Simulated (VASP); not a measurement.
**Lattice vibrations of MnSb**

How does the lattice of MnSb vibrate? The start is a cell from a database of measured crystal structures.

Main program and level: VASP 6.6.1; PBE, spin-polarised from a ferromagnetic start; plane waves and PAW (Sb, Mn_pv).

The database entry behind the starting cell differs from later determinations by our own check (a about 0.5 % long), so it need not match the best structure at ambient conditions.

**1. The structure**

Symmetry: P6_3/mmc, No. 194, hexagonal system. The conventional cell has a = 4.150 Å, b = 4.150 Å, c = 5.780 Å, α = 90.00°, β = 90.00°, γ = 120.00°. Nearest to Sb lie 6 Mn at 2.80 Å. Nearest to Mn lie 6 Sb at 2.80 Å and 2 Mn at 2.89 Å. Farther neighbours are not listed.

Coordinates:

```cif
data_structure
_symmetry_space_group_name_H-M 'P 1'
_symmetry_Int_Tables_number 1
_cell_length_a 4.1500
_cell_length_b 4.1500
_cell_length_c 5.7800
_cell_angle_alpha 90.000
_cell_angle_beta 90.000
_cell_angle_gamma 120.000
_cell_volume 86.21
loop_
_atom_site_label
_atom_site_type_symbol
_atom_site_fract_x
_atom_site_fract_y
_atom_site_fract_z
_atom_site_occupancy
Sb1 Sb 0.66667 0.33333 0.75000 1
Sb2 Sb 0.33333 0.66667 0.25000 1
Mn3 Mn 0.00000 0.00000 0.50000 1
Mn4 Mn 0.00000 0.00000 0.00000 1
```

**2. Relax the host**

First cell and atoms are relaxed at a raised cutoff, so that later runs start from this functional's own cell.

Input file INCAR:

```
SYSTEM = MnSb
PREC = Accurate
ENCUT = 360
EDIFF = 1E-06
NELM = 120
ISMEAR = 0
SIGMA = 0.05
LREAL = .FALSE.
ALGO = Normal
GGA = PE
NBANDS = 31
ISPIN = 2
MAGMOM = 0 0 4 4
LASPH = .TRUE.
LMAXMIX = 4
LORBIT = 11
LWAVE = .FALSE.
LCHARG = .FALSE.
KPAR = 4
IBRION = 2
NSW = 40
ISIF = 3
EDIFFG = -0.02
POTIM = 0.4
```

Input file POSCAR:

```
MnSb
1.0
    4.1500000000      0.0000000000      0.0000000000
   -2.0750000000      3.5940054257      0.0000000000
    0.0000000000      0.0000000000      5.7800000000
Sb Mn
2 2
Direct
    0.6666666667      0.3333333333      0.7500000000
    0.3333333333      0.6666666667      0.2500000000
    0.0000000000      0.0000000000      0.5000000000
    0.0000000000      0.0000000000      0.0000000000
```

Input file KPOINTS:

```
Automatic mesh
0
Gamma
5 5 4
0 0 0
```

The projector-augmented-wave data sets are Sb and Mn_pv (PBE family, release 64).

On the command line:

```console
mpirun -np 4 vasp_std
```

The program printed:

```text
[banner, memory and clock lines left out]
running    4 mpi-ranks, on    1 nodes
 distrk:  each k-point on    1 cores,    4 groups
 distr:  one band on    1 cores,    1 groups

 POSCAR found type information on POSCAR SbMn
 POSCAR found :  2 types and       4 ions
 LDA part: xc-table for (Slater+PW92), standard interpolation
 POSCAR, INCAR and KPOINTS ok, starting setup
 FFT: planning ... GRIDC
 FFT: planning ... GRID_SOFT
 FFT: planning ... GRID
 WAVECAR not read
 entering main loop
       N       E                     dE             d eps       ncg     rms          rms(c)
DAV:   1     0.258567424937E+03    0.25857E+03   -0.15745E+04  2124   0.897E+02
DAV:   2    -0.149929868688E+02   -0.27356E+03   -0.26069E+03  2007   0.285E+02
DAV:   3    -0.278895050925E+02   -0.12897E+02   -0.12697E+02  2183   0.720E+01
DAV:   4    -0.280910492185E+02   -0.20154E+00   -0.20141E+00  2042   0.912E+00
DAV:   5    -0.280958794387E+02   -0.48302E-02   -0.48302E-02  2183   0.151E+00    0.146E+01
DAV:   6    -0.291085785211E+02   -0.10127E+01   -0.20329E+01  2049   0.443E+01    0.194E+01
DAV:   7    -0.262583624503E+02    0.28502E+01   -0.84939E+00  2063   0.309E+01    0.536E+00
DAV:   8    -0.263375998091E+02   -0.79237E-01   -0.42068E-01  1979   0.362E+00    0.251E+00
DAV:   9    -0.263259242275E+02    0.11676E-01   -0.10944E-01  2001   0.244E+00    0.116E+00
DAV:  10    -0.263303282923E+02   -0.44041E-02   -0.13139E-02  2044   0.829E-01    0.600E-01
DAV:  11    -0.263320652660E+02   -0.17370E-02   -0.32341E-03  2030   0.440E-01    0.201E-01
DAV:  12    -0.263321581161E+02   -0.92850E-04   -0.45678E-04  2097   0.140E-01    0.762E-02
DAV:  13    -0.263321611350E+02   -0.30188E-05   -0.68052E-05  2126   0.549E-02    0.521E-02
DAV:  14    -0.263321835902E+02   -0.22455E-04   -0.45583E-05  2003   0.524E-02    0.983E-03
DAV:  15    -0.263321822484E+02    0.13418E-05   -0.26960E-06  1868   0.907E-03    0.342E-03
DAV:  16    -0.263321817652E+02    0.48315E-06   -0.18971E-07  1000   0.295E-03
   1 F= -.26332182E+02 E0= -.26331553E+02  d E =-.263322E+02  mag=     6.6057
 curvature:   0.00 expect dE= 0.000E+00 dE for cont linesearch  0.000E+00
 trial: gam= 0.00000 g(F)=  0.327E-46 g(S)=  0.120E+00 ort = 0.000E+00 (trialstep = 0.100E+01)
 search vector abs. value=  0.120E+00
 bond charge predicted
       N       E                     dE             d eps       ncg     rms          rms(c)
DAV:   1    -0.291846005602E+02   -0.28524E+01   -0.27962E+01  2021   0.537E+01    0.162E+01
DAV:   2    -0.295862822124E+02   -0.40168E+00   -0.21395E+01  2042   0.485E+01    0.193E+01
DAV:   3    -0.263831226082E+02    0.32032E+01   -0.97608E+00  2070   0.321E+01    0.495E+00
DAV:   4    -0.263887806895E+02   -0.56581E-02   -0.48372E-01  1902   0.367E+00    0.258E+00
DAV:   5    -0.263835148804E+02    0.52658E-02   -0.10225E-01  2070   0.249E+00    0.130E+00
DAV:   6    -0.263891266458E+02   -0.56118E-02   -0.92831E-03  2016   0.654E-01    0.532E-01
DAV:   7    -0.263873379962E+02    0.17886E-02   -0.37616E-03  2009   0.497E-01    0.281E-01
DAV:   8    -0.263874726547E+02   -0.13466E-03   -0.43378E-04  2038   0.142E-01    0.119E-01
DAV:   9    -0.263874198494E+02    0.52805E-04   -0.34866E-04  2028   0.166E-01    0.546E-02
DAV:  10    -0.263874346600E+02   -0.14811E-04   -0.12297E-05  2070   0.278E-02    0.206E-02
DAV:  11    -0.263874325406E+02    0.21194E-05   -0.40078E-06  1922   0.152E-02    0.109E-02
DAV:  12    -0.263874315217E+02    0.10188E-05   -0.91590E-07   979   0.712E-03    0.610E-03
DAV:  13    -0.263874316483E+02   -0.12657E-06   -0.29134E-07   944   0.436E-03
   2 F= -.26387432E+02 E0= -.26386160E+02  d E =-.552499E-01  mag=     6.5236
[...]
3 F= -.26388053E+02 E0= -.26387059E+02  d E =-.558714E-01  mag=     6.5427
[...]
4 F= -.26388055E+02 E0= -.26387115E+02  d E =-.558732E-01  mag=     6.5455
[...]
5 F= -.26388768E+02 E0= -.26387745E+02  d E =-.712885E-03  mag=     6.5461
 trial-energy change:   -0.000713  1 .order   -0.000712   -0.000874   -0.000550
 step:   2.6382(harm=  2.6382)  dis= 0.00000  next Energy=   -26.389233 (dE=-0.118E-02)
 bond charge predicted
       N       E                     dE             d eps       ncg     rms          rms(c)
DAV:   1    -0.263957570611E+02   -0.69894E-02   -0.19787E-01  2112   0.288E+00    0.616E-01
DAV:   2    -0.263914878293E+02    0.42692E-02   -0.13925E-02  2081   0.113E+00    0.457E-01
DAV:   3    -0.263899883777E+02    0.14995E-02   -0.46177E-03  2063   0.781E-01    0.287E-01
DAV:   4    -0.263892664452E+02    0.72193E-03   -0.14035E-03  2194   0.226E-01    0.843E-02
DAV:   5    -0.263892313730E+02    0.35072E-04   -0.17015E-04  2109   0.953E-02    0.310E-02
DAV:   6    -0.263892346414E+02   -0.32684E-05   -0.12731E-05  1979   0.258E-02    0.162E-02
DAV:   7    -0.263892402804E+02   -0.56390E-05   -0.25475E-06  1662   0.113E-02    0.650E-03
DAV:   8    -0.263892421082E+02   -0.18278E-05   -0.23333E-07   937   0.333E-03    0.212E-03
DAV:   9    -0.263892423904E+02   -0.28214E-06   -0.47220E-08   930   0.147E-03
   6 F= -.26389242E+02 E0= -.26388046E+02  d E =-.118743E-02  mag=     6.5470
 curvature:  -1.31 expect dE=-0.149E-04 dE for cont linesearch -0.832E-08
 trial: gam= 0.00441 g(F)=  0.683E-47 g(S)=  0.114E-04 ort = 0.237E-05 (trialstep = 0.131E+01)
 search vector abs. value=  0.114E-04
 reached required accuracy - stopping structural energy minimisation
```

Elapsed: 48 s, on 4 MPI ranks of Intel Xeon Platinum 8488C (Sapphire Rapids), shared host; peak memory 0.85 GiB.

The logs omit lines about the potential files and the build; timing stands in the text.

OUTCAR, selected parts (step 2):

```text
ion  position               nearest neighbor table
   1  0.667  0.333  0.750-   3 2.80   4 2.80   3 2.80   4 2.80   3 2.80   4 2.80   2 3.75   2 3.75
                             2 3.75   2 3.75   2 3.75   2 3.75
   2  0.333  0.667  0.250-   3 2.80   4 2.80   3 2.80   4 2.80   3 2.80   4 2.80   1 3.75   1 3.75
                             1 3.75   1 3.75   1 3.75   1 3.75
   3  0.000  0.000  0.500-   1 2.80   2 2.80   2 2.80   1 2.80   1 2.80   2 2.80   4 2.89   4 2.89

  LATTYP: Found a hexagonal cell.
 ALAT       =     4.1500000000
 C/A-ratio  =     1.3927710843

 Subroutine GETGRP returns: Found 24 space group operations
 (whereof 12 operations were pure point group operations)

The static configuration has the point symmetry D_3d.
 The point group associated with its full space group is D_6h.

 Found     15 irreducible k-points:

   k-points           NKPTS =     15   k-points in BZ     NKDIM =     15   number of bands    NBANDS=     31

   dimension x,y,z NGX =    28 NGY =   28 NGZ =   36
   dimension x,y,z NGXF=    56 NGYF=   56 NGZF=   72

   ENCUT  =  360.0 eV  26.46 Ry    5.14 a.u.   6.42  6.42  8.94*2*pi/ulx,y,z

   NELECT =      36.0000    total number of electrons

 k-points in reciprocal lattice and weights: Automatic mesh
   0.00000000  0.00000000  0.00000000       0.010
   0.20000000  0.00000000  0.00000000       0.060
   0.40000000  0.00000000  0.00000000       0.060
   0.20000000  0.20000000  0.00000000       0.060
   0.40000000  0.20000000  0.00000000       0.060
   0.00000000  0.00000000  0.25000000       0.020
   0.20000000  0.00000000  0.25000000       0.120
   0.40000000  0.00000000  0.25000000       0.120
   0.20000000  0.20000000  0.25000000       0.120
[...]
0.20000000  0.20000000  0.50000000       0.060
   0.40000000  0.20000000  0.50000000       0.060

 average (electrostatic) potential at core
       1 -84.4049       2 -84.4049       3 -66.5385       4 -66.5385

 E-fermi :   8.2680

 spin component 1
 k-point     1 :       0.0000    0.0000    0.0000
  band No.  band energies     occupation
    ...
     15       5.6662      1.00000
     16       5.6662      1.00000
     17       6.5143      1.00000
     18       6.5143      1.00000
     19       8.0162      1.00000
     20       8.7617      0.00000
     21       8.7617      0.00000
     22      10.6881      0.00000
     23      10.6881      0.00000
     24      11.1369      0.00000
    ...

 k-point     2 :       0.2000    0.0000    0.0000
  band No.  band energies     occupation
    ...
     17       6.4514      1.00000
     18       6.5120      1.00000
     19       6.7926      1.00000
     20       7.7230      1.00000
     21       7.8565      1.00000
     22       9.2105      0.00000
     23      10.7476      0.00000
     24      11.2335      0.00000
     25      12.4534      0.00000
     26      13.8450      0.00000
    ...

 k-point     3 :       0.4000    0.0000    0.0000
  band No.  band energies     occupation
    ...
     18       6.3479      1.00000
     19       6.3802      1.00000
     20       6.5085      1.00000
     21       6.9610      1.00000
     22       7.8312      1.00000
     23       9.3977      0.00000
     24      11.5915      0.00000
     25      11.8968      0.00000
     26      13.0401      0.00000
     27      13.2974      0.00000
    ...

 k-point     4 :       0.2000    0.2000    0.0000
  band No.  band energies     occupation
    ...
     17       5.9676      1.00000
     18       6.4049      1.00000
     19       6.4980      1.00000
     20       6.5736      1.00000
     21       7.5130      1.00000
     22       9.4494      0.00000
     23       9.4752      0.00000
     24       9.6444      0.00000
     25      11.7338      0.00000
     26      13.6913      0.00000
    ...

 k-point     5 :       0.4000    0.2000    0.0000
  band No.  band energies     occupation
    ...
     18       6.3771      1.00000
     19       6.4062      1.00000
     20       6.4914      1.00000
     21       6.7582      1.00000
     22       8.2148      0.93354
     23       8.5938      0.00000
     24       9.4891      0.00000
     25      11.1117      0.00000
     26      13.3950      0.00000
     27      15.6297      0.00000
    ...

 k-point     6 :       0.0000    0.0000    0.2500
  band No.  band energies     occupation
    ...
     15       5.4393      1.00000
     16       5.4393      1.00000
     17       6.1856      1.00000
     18       6.1856      1.00000
     19       7.7253      1.00000
     20       9.2895      0.00000
     21       9.2895      0.00000
     22       9.6904      0.00000
     23      10.5894      0.00000
     24      10.5894      0.00000
    ...

  Total       -0.0185583     -0.0185583     -0.0221156      0.0000000     -0.0000000      0.0000000
  in kB       -0.3631788     -0.3631788     -0.4327918      0.0000000     -0.0000000      0.0000000
  external PRESSURE =      -0.3863831 kB  Pullay stress =       0.0000000 kB

  energy-cutoff  :      360.00
  volume of cell :       81.87
      direct lattice vectors                 reciprocal lattice vectors
     4.099703188  0.000000000 -0.000000000     0.243920097  0.140827334 -0.000000000
    -2.049851594  3.550447109  0.000000000    -0.000000000  0.281654668 -0.000000000
    -0.000000000  0.000000000  5.624629170     0.000000000 -0.000000000  0.177789499

 POSITION                                       TOTAL-FORCE (eV/Angst)
 -----------------------------------------------------------------------------------
      2.04985      1.18348      4.21847         0.000000      0.000000      0.000000
     -0.00000      2.36696      1.40616        -0.000000     -0.000000      0.000000
     -0.00000      0.00000      2.81231         0.000000     -0.000000      0.000000
     -0.00000      0.00000      0.00000         0.000000      0.000000      0.000000
 -----------------------------------------------------------------------------------
    total drift:                               -0.000000      0.000000      0.000000

  FREE ENERGIE OF THE ION-ELECTRON SYSTEM (eV)
  ---------------------------------------------------
  free  energy   TOTEN  =       -26.3892423904 eV

  energy  without entropy=      -26.3868490573  energy(sigma->0) =      -26.38804572

 reached required accuracy - stopping structural energy minimisation

 total charge
# of ion       s       p       d       tot
------------------------------------------
    1        1.141   1.283   0.047   2.470
    2        1.141   1.283   0.047   2.470
    3        0.284   6.227   5.064  11.576
    4        0.284   6.227   5.064  11.576
--------------------------------------------------
tot          2.850  15.019  10.223  28.092

 magnetization (x)
# of ion       s       p       d       tot
------------------------------------------
    1        0.013  -0.139   0.007  -0.119
    2        0.013  -0.139   0.007  -0.119
    3        0.035   0.026   3.243   3.305
    4        0.035   0.026   3.243   3.305
--------------------------------------------------
tot          0.097  -0.224   6.499   6.371

[... 6 further parts left out ...]
```

CONTCAR:

```
MnSb
   1.00000000000000
     4.0997031879360089    0.0000000000000000   -0.0000000000000000
    -2.0498515939680044    3.5504471087234100    0.0000000000000000
    -0.0000000000000000    0.0000000000000000    5.6246291695457220
  Sb              Mn
     2     2
Direct
     0.6666666667000030    0.3333333332999970    0.7500000000000000
     0.3333333332999970    0.6666666667000030    0.2500000000000000
     0.0000000000000000    0.0000000000000000    0.5000000000000000
     0.0000000000000000    0.0000000000000000    0.0000000000000000
```

The magnetic state follows from one typed start and may not be the lowest. The k-mesh is coarse for a metal. The run keeps the 24 symmetry operations of its start, so it cannot find a distortion of lower symmetry.

The steps of the relaxation:

```
step  energy less that of the first step (eV)  largest force (eV/Å)  pressure (GPa)  volume (Å³)
   1                                   0.0000                0.0000           -3.74        86.21
   2                                  -0.0553                0.0000            0.48        81.29
   3                                  -0.0559                0.0000            0.06        81.72
   4                                  -0.0559                0.0000            0.00        81.81
   5                                  -0.0566                0.0000           -0.01        81.83
   6                                  -0.0571                0.0000           -0.04        81.87
```

```
conventional cell, symmetrised  before  after  change
                         a (Å)   4.150  4.100  -1.2 %
                         b (Å)   4.150  4.100  -1.2 %
                         c (Å)   5.780  5.625  -2.7 %
              volume (Å³/atom)   21.55  20.47  -5.0 %
```

The relaxed structure:

```xyz
4
Lattice="4.0997 0.0000 0.0000 -2.0499 3.5504 0.0000 0.0000 0.0000 5.6246" Properties=species:S:1:pos:R:3 pbc="T T T"
Sb    2.0499    1.1835    4.2185
Sb    0.0000    2.3670    1.4062
Mn    0.0000    0.0000    2.8123
Mn    0.0000    0.0000    0.0000
```

This step gave:

```yaml
electronic_cycles: 60
electrons: 36
free_energy_toten: -26.39 eV
energy_at_zero_smearing: -26.39 eV
fermi_energy: 8.268 eV
pressure: -0.03864 GPa
moment_of_the_cell_from_the_last_line_of_the_log: 6.547 μB
labelled_metallic_from_the_levels_on_this_mesh: yes
```

Spin moment in the PAW sphere by atom:

```
atom  spin moment in the PAW sphere (μB)
 Sb1                               -0.12
 Sb2                               -0.12
 Mn3                                3.31
 Mn4                                3.31
```

The run ended after 6 ionic steps, 0.057 eV below its first step, once forces and stress met EDIFFG = -0.02.

[end of part 1 of 3]

[Lines on the potential files, build, host, timing and source positions are cut from VASP's logs without a mark.]

[Logs are printed without paths, hosts, clocks, repeated set-up lines and the standing remarks that a program may print on its own settings, such as how far it seeks lower states.]

[Hosts, paths, dates, database ids (printed as entryN), source tags and the programs' standing remarks are cut or masked in the printed files.]

[Runs that stopped without an error message from VASP are left out.]
